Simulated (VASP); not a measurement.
# EuZn2P2: structure and properties in VASP, part 8 of 10

How well does PBEsol + U reproduce what experiment finds for EuZn2P2? The cell is relaxed first, and properties follow on it. The start is a computed cell from the Materials Project.

VASP 6.6.1, plane waves and PAW; the level of theory is named at each step.

Still holding for the runs below: The cell holds one magnetic atom, so no antiferromagnetic order fits into it. Experiment finds antiferromagnetic order in this phase (below 23 K, arxiv:2203.12739), so this ferromagnetic run describes another state. Spin-orbit coupling is off here; with elements this heavy it splits and shifts levels by tenths of an eV or more.

So far. Step 6 (Density of states (PBEsol + U)): The finer mesh and the other smearing move the Fermi level by +0.04 eV from the 6×6×4 run, a small shift, which tests the Fermi level alone. Step 7 (Vibrations at Γ (PBEsol + U)): The three acoustic modes lie within 0.3 cm⁻¹ of zero, and all others are real. The relaxed cell has a = 4.031, c = 6.853 Å (conventional setting).

## (8) Independent-particle dielectric function (PBEsol + U)

Level of this step: PBEsol, DFT+U (Eu f 5 eV), spin-polarised from a ferromagnetic start; plane waves and PAW (Eu, Zn, P) (VASP).

LOPTICS sums transitions from filled to empty bands. NBANDS is raised for it.

INCAR

```
SYSTEM = EuZn2P2
PREC = Accurate
ENCUT = 450
EDIFF = 1E-06
NELM = 150
ISMEAR = 0
SIGMA = 0.05
LREAL = .FALSE.
ALGO = Normal
GGA = PS
NBANDS = 65
ISPIN = 2
MAGMOM = 6.703 -0.004 -0.004 -0.028 -0.028
LDAU = .TRUE.
LDAUTYPE = 2
LDAUL = 3 -1 -1
LDAUU = 5 0 0
LDAUJ = 0 0 0
LDAUPRINT = 1
LASPH = .TRUE.
LMAXMIX = 6
AMIX = 0.2
BMIX = 1E-04
AMIX_MAG = 0.8
BMIX_MAG = 1E-04
LORBIT = 11
LWAVE = .FALSE.
LCHARG = .FALSE.
KPAR = 4
LOPTICS = .TRUE.
NEDOS = 1500
CSHIFT = 0.1
```

POSCAR

```
EuZn2P2
1.0
    4.0311289793      0.0000000000      0.0000000000
   -2.0155644897      3.4910601020      0.0000000000
    0.0000000000      0.0000000000      6.8528054717
Eu Zn P
1 2 2
Direct
    0.0000000000      0.0000000000      0.0000000000
    0.6666666700      0.3333333300      0.3670823366
    0.3333333300      0.6666666700      0.6329176634
    0.6666666700      0.3333333300      0.7313553641
    0.3333333300      0.6666666700      0.2686446359
```

KPOINTS

```
Automatic mesh
0
Gamma
9 9 5
0 0 0
```

Potentials, in the order of the species: Eu, Zn and P (PBE family, release 64).

Command:

```sh
$ mpirun -np 4 vasp_std
```

Output:

```text
[... set-up lines as in an earlier step ...]
 entering main loop
       N       E                     dE             d eps       ncg     rms          rms(c)
DAV:   1     0.374700992120E+03    0.37470E+03   -0.15460E+04 20611   0.249E+03
DAV:   2     0.402590447281E+02   -0.33444E+03   -0.27934E+03 18042   0.385E+02
DAV:   3    -0.188388713560E+02   -0.59098E+02   -0.56140E+02 15336   0.105E+02
DAV:   4    -0.243459523468E+02   -0.55071E+01   -0.54356E+01 18831   0.295E+01
DAV:   5    -0.255598624222E+02   -0.12139E+01   -0.12073E+01 23705   0.952E+00    0.377E+01
DAV:   6    -0.294731945041E+02   -0.39133E+01   -0.18684E+00 21622   0.235E+01    0.197E+01
DAV:   7    -0.294176295880E+02    0.55565E-01   -0.72021E-01 21783   0.795E+00    0.135E+01
DAV:   8    -0.293838228223E+02    0.33807E-01   -0.31087E-01 22056   0.494E+00    0.972E+00
DAV:   9    -0.293790657448E+02    0.47571E-02   -0.42974E-02 22151   0.204E+00    0.517E+00
DAV:  10    -0.293842170602E+02   -0.51513E-02   -0.14317E-02 21352   0.137E+00    0.245E+00
DAV:  11    -0.293776743714E+02    0.65427E-02   -0.15148E-02 20960   0.135E+00    0.589E-01
DAV:  12    -0.293770706368E+02    0.60373E-03   -0.11672E-03 17232   0.139E-01    0.268E-01
DAV:  13    -0.293768337673E+02    0.23687E-03   -0.35134E-04 21040   0.904E-02    0.215E-01
DAV:  14    -0.293768180390E+02    0.15728E-04   -0.67880E-05 18656   0.387E-02    0.131E-01
DAV:  15    -0.293768206667E+02   -0.26277E-05   -0.17245E-05 20320   0.330E-02    0.515E-02
DAV:  16    -0.293768212506E+02   -0.58396E-06   -0.35968E-06 18416   0.104E-02
   1 F= -.29376821E+02 E0= -.29376685E+02  d E =-.272608E-03  mag=     7.0000
 optical routines
 imaginary and real dielectric function
 recalculating local potential from charge density
 direction            1
 direction            2
 direction            3
```

It took 76 s on 4 MPI ranks of Intel Xeon 6975P-C (Granite Rapids), shared host; peak memory 3.9 GiB.

Parts of OUTCAR (step 8):

```text
   k-points           NKPTS =     50   k-points in BZ     NKDIM =     50   number of bands    NBANDS=     65

   NELECT =      51.0000    total number of electrons

atom =   1  type =  1  l = 3

 onsite density matrix

spin component  1

  0.9650  0.0000 -0.0000 -0.0006  0.0000 -0.0000  0.0000
  0.0000  0.9672  0.0000  0.0000  0.0063  0.0000 -0.0000
 -0.0000  0.0000  0.9636 -0.0000 -0.0000  0.0063 -0.0000
 -0.0006  0.0000 -0.0000  0.9724  0.0000 -0.0000  0.0000
  0.0000  0.0063 -0.0000  0.0000  0.9636 -0.0000 -0.0000
 -0.0000  0.0000  0.0063 -0.0000 -0.0000  0.9672 -0.0000
  0.0000 -0.0000 -0.0000  0.0000 -0.0000 -0.0000  0.9708

spin component  2

 occupancies and eigenvectors

  o =  0.0002  v =  0.0000  0.0000  0.0000  0.0000  0.0000  0.0000  0.0000 -0.6825 -0.0000 -0.0000  0.7309  0.0000  0.0000  0.0000      0.0000  0.0000  0.0000  0.0000  0.0000  0.0000  0.0000  0.0000  0.0000  0.0000  0.0000  0.0000  0.0000  0.0000
  o =  0.0008  v =  0.0000  0.0000  0.0000  0.0000  0.0000  0.0000  0.0000 -0.0000 -0.0000 -0.0000  0.0000 -0.0000 -0.0000 -1.0000      0.0000  0.0000  0.0000  0.0000  0.0000  0.0000  0.0000  0.0000  0.0000  0.0000  0.0000  0.0000  0.0000  0.0000
  o =  0.0013  v =  0.0000  0.0000  0.0000  0.0000  0.0000  0.0000  0.0000 -0.0000  0.1758  0.7153 -0.0000  0.6479  0.1940 -0.0000      0.0000  0.0000  0.0000  0.0000  0.0000  0.0000  0.0000  0.0000  0.0000  0.0000  0.0000  0.0000  0.0000  0.0000
  o =  0.0013  v =  0.0000  0.0000  0.0000  0.0000  0.0000  0.0000  0.0000  0.0000 -0.1940  0.6479  0.0000 -0.7153  0.1758 -0.0000      0.0000  0.0000  0.0000  0.0000  0.0000  0.0000  0.0000  0.0000  0.0000  0.0000  0.0000  0.0000  0.0000  0.0000
  o =  0.0028  v =  0.0000  0.0000  0.0000  0.0000  0.0000  0.0000  0.0000 -0.7309  0.0000  0.0000 -0.6825 -0.0000 -0.0000  0.0000      0.0000  0.0000  0.0000  0.0000  0.0000  0.0000  0.0000  0.0000  0.0000  0.0000  0.0000  0.0000  0.0000  0.0000
  o =  0.0033  v =  0.0000  0.0000  0.0000  0.0000  0.0000  0.0000  0.0000  0.0000  0.6473 -0.1942  0.0000 -0.1756  0.7159  0.0000      0.0000  0.0000  0.0000  0.0000  0.0000  0.0000  0.0000  0.0000  0.0000  0.0000  0.0000  0.0000  0.0000  0.0000
  o =  0.0033  v =  0.0000  0.0000  0.0000  0.0000  0.0000  0.0000  0.0000 -0.0000 -0.7159 -0.1756 -0.0000  0.1942  0.6473  0.0000      0.0000  0.0000  0.0000  0.0000  0.0000  0.0000  0.0000  0.0000  0.0000  0.0000  0.0000  0.0000  0.0000  0.0000
  o =  0.9589  v =  0.0000  0.4018 -0.5945 -0.0000 -0.5334  0.4478 -0.0000  0.0000  0.0000  0.0000  0.0000  0.0000  0.0000  0.0000      0.0000  0.0000  0.0000  0.0000  0.0000  0.0000  0.0000  0.0000  0.0000  0.0000  0.0000  0.0000  0.0000  0.0000
  o =  0.9589  v = -0.0000 -0.4478 -0.5334  0.0000  0.5945  0.4018 -0.0000  0.0000  0.0000  0.0000  0.0000  0.0000  0.0000  0.0000      0.0000  0.0000  0.0000  0.0000  0.0000  0.0000  0.0000  0.0000  0.0000  0.0000  0.0000  0.0000  0.0000  0.0000
  o =  0.9649  v =  0.9964 -0.0000 -0.0000  0.0847  0.0000  0.0000 -0.0000  0.0000  0.0000  0.0000  0.0000  0.0000  0.0000  0.0000      0.0000  0.0000  0.0000  0.0000  0.0000  0.0000  0.0000  0.0000  0.0000  0.0000  0.0000  0.0000  0.0000  0.0000
  o =  0.9708  v =  0.0000  0.0000  0.0000 -0.0000  0.0000  0.0000  1.0000  0.0000  0.0000  0.0000  0.0000  0.0000  0.0000  0.0000      0.0000  0.0000  0.0000  0.0000  0.0000  0.0000  0.0000  0.0000  0.0000  0.0000  0.0000  0.0000  0.0000  0.0000
  o =  0.9719  v = -0.0000 -0.5334 -0.4478  0.0000 -0.4018 -0.5946  0.0000  0.0000  0.0000  0.0000  0.0000  0.0000  0.0000  0.0000      0.0000  0.0000  0.0000  0.0000  0.0000  0.0000  0.0000  0.0000  0.0000  0.0000  0.0000  0.0000  0.0000  0.0000
  o =  0.9719  v =  0.0000  0.5946 -0.4018 -0.0000  0.4478 -0.5334  0.0000  0.0000  0.0000  0.0000  0.0000  0.0000  0.0000  0.0000      0.0000  0.0000  0.0000  0.0000  0.0000  0.0000  0.0000  0.0000  0.0000  0.0000  0.0000  0.0000  0.0000  0.0000
  o =  0.9725  v = -0.0847  0.0000 -0.0000  0.9964  0.0000 -0.0000  0.0000  0.0000  0.0000  0.0000  0.0000  0.0000  0.0000  0.0000      0.0000  0.0000  0.0000  0.0000  0.0000  0.0000  0.0000  0.0000  0.0000  0.0000  0.0000  0.0000  0.0000  0.0000

 E-fermi :   4.4806

 spin component 1
 k-point     1 :       0.0000    0.0000    0.0000
  band No.  band energies     occupation
    ...
     23       3.4280      1.00000
     24       3.5151      1.00000
     25       3.5151      1.00000
     26       3.5995      1.00000
     27       4.4213      0.95329
     28       4.5305      0.07892
     29       4.5305      0.07892
     30       5.1890      0.00000
     31       5.3384      0.00000
     32       5.9960      0.00000
    ...

 k-point     2 :       0.1111    0.0000    0.0000
  band No.  band energies     occupation
    ...
     25       3.5234      1.00000
     26       3.6002      1.00000
     27       3.8696      1.00000
     28       4.1995      1.00000
     29       4.2127      1.00000
     30       5.4457      0.00000
     31       5.7274      0.00000
     32       6.5410      0.00000
     33       6.9855      0.00000
     34       7.1035      0.00000
    ...

  Total       -0.0124869     -0.0124869      0.0641960      0.0000000      0.0000000      0.0000000
  in kB       -0.2074490     -0.2074490      1.0665130      0.0000000      0.0000000      0.0000000
  external PRESSURE =       0.2172050 kB  Pullay stress =       0.0000000 kB

 POSITION                                       TOTAL-FORCE (eV/Angst)
 -----------------------------------------------------------------------------------
      0.00000      0.00000      0.00000        -0.000000      0.000000      0.000000
      2.01556      1.16369      2.51554         0.000000      0.000000      0.005283
     -0.00000      2.32737      4.33726        -0.000000      0.000000     -0.005283
      2.01556      1.16369      5.01184         0.000000      0.000000      0.003966
     -0.00000      2.32737      1.84097        -0.000000      0.000000     -0.003966
 -----------------------------------------------------------------------------------
    total drift:                               -0.000000     -0.000000      0.000000

  FREE ENERGIE OF THE ION-ELECTRON SYSTEM (eV)
  ---------------------------------------------------
  free  energy   TOTEN  =       -29.3768212506 eV

  energy  without entropy=      -29.3765486422  energy(sigma->0) =      -29.37668495

 plasma frequency squared (from intraband transitions) (eV^2)
  --------------------------------------------------------------------------------------
       0.077      -0.000       0.000
      -0.000       0.077      -0.000
       0.000       0.000       0.011

 magnetization (x)
# of ion       s       p       d       f       tot
--------------------------------------------------
    1       -0.011  -0.100   0.065   6.749   6.703
    2       -0.002  -0.002  -0.001   0.000  -0.004
    3       -0.002  -0.002  -0.001   0.000  -0.004
    4       -0.005  -0.022   0.000   0.000  -0.027
    5       -0.005  -0.022   0.000   0.000  -0.027
--------------------------------------------------
tot         -0.025  -0.148   0.064   6.749   6.641

[... 8 parts as in an earlier step ...]

[... 14 further parts left out ...]
```

These are independent-particle spectra without excitons or local fields, and fine structure depends on the mesh and on CSHIFT. The intraband (Drude) part is not in this spectrum.

This step gave:

| Quantity | Value |
| --- | --- |
| SCF cycles | 16 |
| bands | 65 |
| energy at zero smearing | -29.38 eV |
| Fermi energy | 4.481 eV |
| pressure | 0.02172 GPa |

The imaginary dielectric function has structure finer than the step of the table below, so its rows give means over 1 eV, whole bins alone (the curve runs from 0 to 25.0 eV). Peaks (eV: height): xx 0.8: 11.4, 3.2: 18.7, 4.2: 17.0; zz 1.3: 9.76, 2.4: 17.1, 3.0: 12.8, 3.5: 15.7, 4.7: 14.8, 5.5: 15.0.

Table of imaginary dielectric function by photon energy; means over each step:

| photon energy (eV) | xx | zz |
| --- | --- | --- |
| 1 | 7.63 | 5.34 |
| 2 | 9.57 | 9.67 |
| 3 | 14.4 | 12.2 |
| 4 | 15.0 | 12.2 |
| 5 | 12.5 | 13.4 |
| 6 | 7.44 | 10.5 |
| 7 | 4.11 | 4.64 |
| 8 | 2.73 | 2.35 |
| 9 | 2.16 | 1.80 |
| 10 | 1.75 | 1.66 |
| 11 | 1.40 | 1.35 |
| 12 | 1.17 | 1.05 |
| 13 | 0.811 | 0.774 |
| 14 | 0.606 | 0.579 |
| 15 | 0.465 | 0.478 |
| 16 | 0.390 | 0.355 |
| 17 | 0.364 | 0.337 |
| 18 | 0.463 | 0.470 |
| 19 | 0.562 | 0.543 |
| 20 | 0.732 | 0.777 |
| 21 | 0.755 | 0.811 |
| 22 | 0.786 | 0.820 |
| 23 | 0.826 | 0.780 |
| 24 | 0.786 | 0.722 |

Table of real dielectric function by photon energy:

| photon energy (eV) | xx | zz |
| --- | --- | --- |
| 0.0 | 19.6 | 16.5 |
| 0.5 | 23.0 | 18.2 |
| 1.0 | 14.0 | 17.6 |
| 1.5 | 14.8 | 13.2 |
| 2.0 | 16.8 | 15.3 |
| 2.5 | 11.2 | 8.92 |
| 3.0 | 13.6 | 9.10 |
| 3.5 | 5.48 | 6.95 |
| 4.0 | 5.44 | 4.51 |
| 4.5 | -0.0930 | 5.39 |
| 5.0 | -2.55 | 0.500 |
| 5.5 | -3.73 | -1.04 |
| 6.0 | -4.59 | -4.15 |
| 6.5 | -4.07 | -5.54 |
| 7.0 | -3.26 | -5.42 |
| 7.5 | -2.92 | -3.65 |
| 8.0 | -2.33 | -2.95 |
| 8.5 | -1.78 | -2.08 |
| 9.0 | -1.72 | -1.69 |
| 9.5 | -1.38 | -1.32 |
| 10.0 | -1.20 | -1.21 |
| 10.5 | -1.08 | -1.04 |
| 11.0 | -0.944 | -1.01 |
| 11.5 | -0.794 | -0.823 |
| 12.0 | -0.742 | -0.740 |
| 12.5 | -0.683 | -0.630 |
| 13.0 | -0.561 | -0.500 |
| 13.5 | -0.400 | -0.389 |
| 14.0 | -0.252 | -0.202 |
| 14.5 | -0.173 | -0.144 |
| 15.0 | -0.0187 | 0.0184 |
| 15.5 | 0.0707 | 0.0545 |
| 16.0 | 0.181 | 0.164 |
| 16.5 | 0.310 | 0.328 |
| 17.0 | 0.404 | 0.463 |
| 17.5 | 0.537 | 0.582 |
| 18.0 | 0.605 | 0.667 |
| 18.5 | 0.644 | 0.648 |
| 19.0 | 0.711 | 0.734 |
| 19.5 | 0.730 | 0.809 |
| 20.0 | 0.727 | 0.854 |
| 20.5 | 0.569 | 0.601 |
| 21.0 | 0.665 | 0.646 |
| 21.5 | 0.607 | 0.611 |
| 22.0 | 0.502 | 0.467 |
| 22.5 | 0.547 | 0.503 |
| 23.0 | 0.473 | 0.324 |
| 23.5 | 0.375 | 0.377 |
| 24.0 | 0.392 | 0.304 |
| 24.5 | 0.293 | 0.285 |

[end of part 8 of 10]

[Lines on the potential files, build, host, timing and source positions are cut from VASP's logs without a mark.]

[Logs are printed without paths, hosts, clocks, repeated set-up lines and the standing remarks that a program may print on its own settings, such as how far it seeks lower states.]

[Hosts, paths, dates, database ids (printed as entryN), source tags and the programs' standing remarks are cut or masked in the printed files.]

[A measured line is paired with the nearest computed mode of its activity, which favours agreement.]

[In band tables of VASP the shares of atoms and orbitals are scaled to a sum of 1 inside the atoms' spheres.]
